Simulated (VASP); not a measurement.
# CdS: convergence, surface energy

CdS, slab, 20 atoms in the cell. PBEsol; PAW potentials Cd, S (PBE set). VASP 6.6.1.

Wanted: surface energy, atoms not relaxed within 0.02 J/m²; face levels within 0.04 eV.

Crystal: CdS, F-43m; Face: (1 1 0); Starting cell: bulk cell relaxed first with the same functional.

Face levels: vacuum level at each face, counted from the valence top.

The series start from vacuum (Å): 12; k spacing (1/Å): 0.35; Smearing SIGMA (eV): 0.05; Cutoff ENCUT (eV): 360; SCF threshold EDIFF (eV): 1e-6; PREC: Accurate; LREAL: .FALSE.; ALGO: Normal; atomic planes: 4. Each series keeps the choices made before it, and each single choice may use up half of a tolerance. Times cover all steps of a run.

## Vacuum (Å)

| Vacuum (Å) | Surface energy, atoms not relaxed (J/m²) | Face levels, largest deviation (eV) | Time (s) |
|---|---|---|---|
| 5 | 0.687 | 0.085 | 18 |
| 7 | 0.692 | 0.010 | 20 |
| 9 | 0.693 | 0.012 | 23 |
| 12 | 0.693 | 0.001 | 25 |
| 15 | 0.693 | 0.001 | 31 |
| 20 (reference) | 0.693 | 0.000 | 34 |

Chosen: 7, the loosest value from which every tighter one stays within half of the tolerance.

## k spacing (1/Å)

| k spacing (1/Å) | Surface energy, atoms not relaxed (J/m²) | Face levels, largest deviation (eV) |
|---|---|---|
| 0.8 | 0.713 | 0.108 |
| 0.6 | 0.697 | 0.042 |
| 0.45 | 0.693 | 0.014 |
| 0.35 | 0.692 | 0.005 |
| 0.25 | 0.691 | 0.001 |
| 0.2 (reference) | 0.691 | 0.000 |

Chosen: 0.45.

## Cutoff ENCUT (eV)

| Cutoff ENCUT (eV) | Surface energy, atoms not relaxed (J/m²) | Face levels, largest deviation (eV) | Time (s) |
|---|---|---|---|
| 220 | 0.696 | 0.014 | 7.7 |
| 280 | 0.692 | 0.001 | 11 |
| 320 | 0.693 | 0.001 | 12 |
| 360 | 0.693 | 0.000 | 15 |
| 410 | 0.693 | 0.001 | 16 |
| 500 (reference) | 0.693 | 0.000 | 17 |

Chosen: 220.

## SCF threshold EDIFF (eV)

| SCF threshold EDIFF (eV) | Surface energy, atoms not relaxed (J/m²) | Face levels, largest deviation (eV) | Time (s) |
|---|---|---|---|
| 0.001 | 0.696 | 0.038 | 6.1 |
| 0.0001 | 0.696 | 0.007 | 6.3 |
| 1e-5 | 0.696 | 0.002 | 6.9 |
| 1e-6 | 0.696 | 0.001 | 7.7 |
| 1e-7 (reference) | 0.696 | 0.000 | 7.7 |

Chosen: 0.0001.

## PREC

| PREC | Surface energy, atoms not relaxed (J/m²) | Face levels, largest deviation (eV) | Time (s) |
|---|---|---|---|
| Accurate | 0.696 | 0.000 | 6.3 |
| Normal | 0.692 | 0.001 | 5.4 |

Chosen: Normal; it saves 0.9 s of 6.3.

## LREAL

| LREAL | Surface energy, atoms not relaxed (J/m²) | Face levels, largest deviation (eV) | Time (s) |
|---|---|---|---|
| .FALSE. | 0.692 | 0.000 | 5.4 |
| Auto | 0.692 | 0.000 | 6.0 |

Chosen: .FALSE.; no other choice that stays within half of the tolerance saves 30 % of the time.

## ALGO

| ALGO | Surface energy, atoms not relaxed (J/m²) | Face levels, largest deviation (eV) | Time (s) |
|---|---|---|---|
| Normal | 0.692 | 0.000 | 5.4 |
| Fast | 0.692 | 0.004 | 5.3 |
| All | 0.692 | 0.008 | 6.8 |

Chosen: Normal.

## Atomic planes

| Atomic planes | Surface energy, atoms not relaxed (J/m²) | Face levels, largest deviation (eV) | Time (s) |
|---|---|---|---|
| 2 | 0.641 | 0.044 | 5.0 |
| 4 | 0.692 | 0.035 | 5.4 |
| 5 | 0.694 | 0.030 | 6.7 |
| 7 | 0.690 | 0.020 | 7.5 |
| 8 | 0.669 | 0.004 | 8.4 |
| 10 (reference) | 0.692 | 0.000 | 12 |

Chosen: 10; the next looser run is off by more than half of the tolerance, so convergence isn't shown beyond this value.

Also changed on the way: Smearing SIGMA (eV): 0.2.

## All choices together

| Input | Surface energy, atoms not relaxed (J/m²) | Face levels, largest deviation (eV) | Time (s) |
|---|---|---|---|
| chosen settings | 0.692 | 0.005 | 12 |
| reference settings throughout | 0.700 | 0.000 | 349 |

The chosen settings stay within the tolerance of the reference run, but the reference itself isn't shown to be converged in: atomic planes.

Values of the reference run: Face levels: 5.287, 5.287 eV.

## The input

INCAR.step1:
```
SYSTEM = CdS
ALGO     = Normal         ! electronic algorithm
EDIFF    = 1E-4           ! SCF threshold, eV
ENCUT    = 220            ! plane-wave cutoff, eV
GGA      = PS             ! functional
ISMEAR   = 0              ! smearing method
KPAR     = 8            
LASPH    = .TRUE.         ! aspherical terms in the spheres
LCHARG   = .FALSE.        ! write CHGCAR
LREAL    = .FALSE.        ! projectors in reciprocal space
LWAVE    = .FALSE.        ! write WAVECAR
NELM     = 120            ! most SCF steps
PREC     = Normal         ! precision mode
SIGMA    = 0.2            ! smearing width, eV
```

INCAR.step2, as INCAR.step1 but for:
```
- KPAR = 8
+ DIPOL = 0.5 0.5 0.5
+ IDIPOL = 3
+ LDIPOL = .TRUE.
+ LVACPOTAV = .TRUE.
+ LVHAR = .TRUE.
```

KPOINTS.step1:
```
Automatic mesh
0
Gamma
  4 3 26
  0 0 0
```

KPOINTS.step2:
```
Automatic mesh
0
Gamma
  4 3 1
  0 0 0
```

POSCAR.step1:
```
CdS
1.0
    4.1197997973      0.0000000000      0.0000000000
    0.0000000000      5.8262767475      0.0000000000
    2.0598998986      2.9131383738      2.0598998986
Cd S
1 1
Direct
    0.0000000000      0.0000000000      0.0000000000
    0.5000000000      0.7500000000      0.0000000000
```

POSCAR.step2:
```
CdS
1.0
    4.1197997973      0.0000000000      0.0000000000
    0.0000000000      5.8262767475      0.0000000000
    0.0000000000      0.0000000000     25.5390990856
Cd S
10 10
Direct
    0.2500000000      0.2500000000      0.1370447716
    0.7500000000      0.7500000000      0.2177014889
    0.2500000000      0.2500000000      0.2983582064
    0.7500000000      0.7500000000      0.3790149239
    0.2499999999      0.2500000000      0.4596716413
    0.7499999999      0.7500000000      0.5403283587
    0.2499999999      0.2500000000      0.6209850761
    0.7499999999      0.7500000000      0.7016417936
    0.2499999999      0.2500000000      0.7822985111
    0.7499999999      0.7500000000      0.8629552284
    0.7500000000      0.0000000000      0.1370447716
    0.2500000000      0.5000000000      0.2177014889
    0.7500000000      0.0000000000      0.2983582064
    0.2500000000      0.5000000000      0.3790149239
    0.7499999999      0.0000000000      0.4596716413
    0.2499999999      0.5000000000      0.5403283587
    0.7499999999      0.0000000000      0.6209850761
    0.2499999999      0.5000000000      0.7016417936
    0.7499999999      0.0000000000      0.7822985111
    0.2499999999      0.5000000000      0.8629552284
```

Commands (each step's output is kept before the next begins):
```
cat potpaw_PBE.64/Cd/POTCAR potpaw_PBE.64/S/POTCAR > POTCAR
cp INCAR.step1 INCAR
cp KPOINTS.step1 KPOINTS
cp POSCAR.step1 POSCAR
mpirun -np 8 vasp_std > vasp.out
rm WAVECAR CHG
cp INCAR.step2 INCAR
cp KPOINTS.step2 KPOINTS
cp POSCAR.step2 POSCAR
mpirun -np 8 vasp_std > vasp.out
```

Limits: The face is cut as in the bulk; no reconstruction is tried; the program found no field-free region and charge left in the vacuum, so the vacuum level is rough; the atoms keep their starting positions, so the number serves for convergence, not as the relaxed result; band edges are those on the mesh, and even and odd meshes hold different points.

The chosen input took VASP 6.6.1 12 s on 8 cores (AMD EPYC 9R45 (Zen 5)), a shared host.

## An input that fails: LDIPOL without a direction

It runs to its end, but against the unchanged starting input it is off by 0.224 J/m² in the surface energy, atoms not relaxed, 0.002 eV in the face levels.

Changes against the starting input:
```
(step 2)
- IDIPOL = 3
```
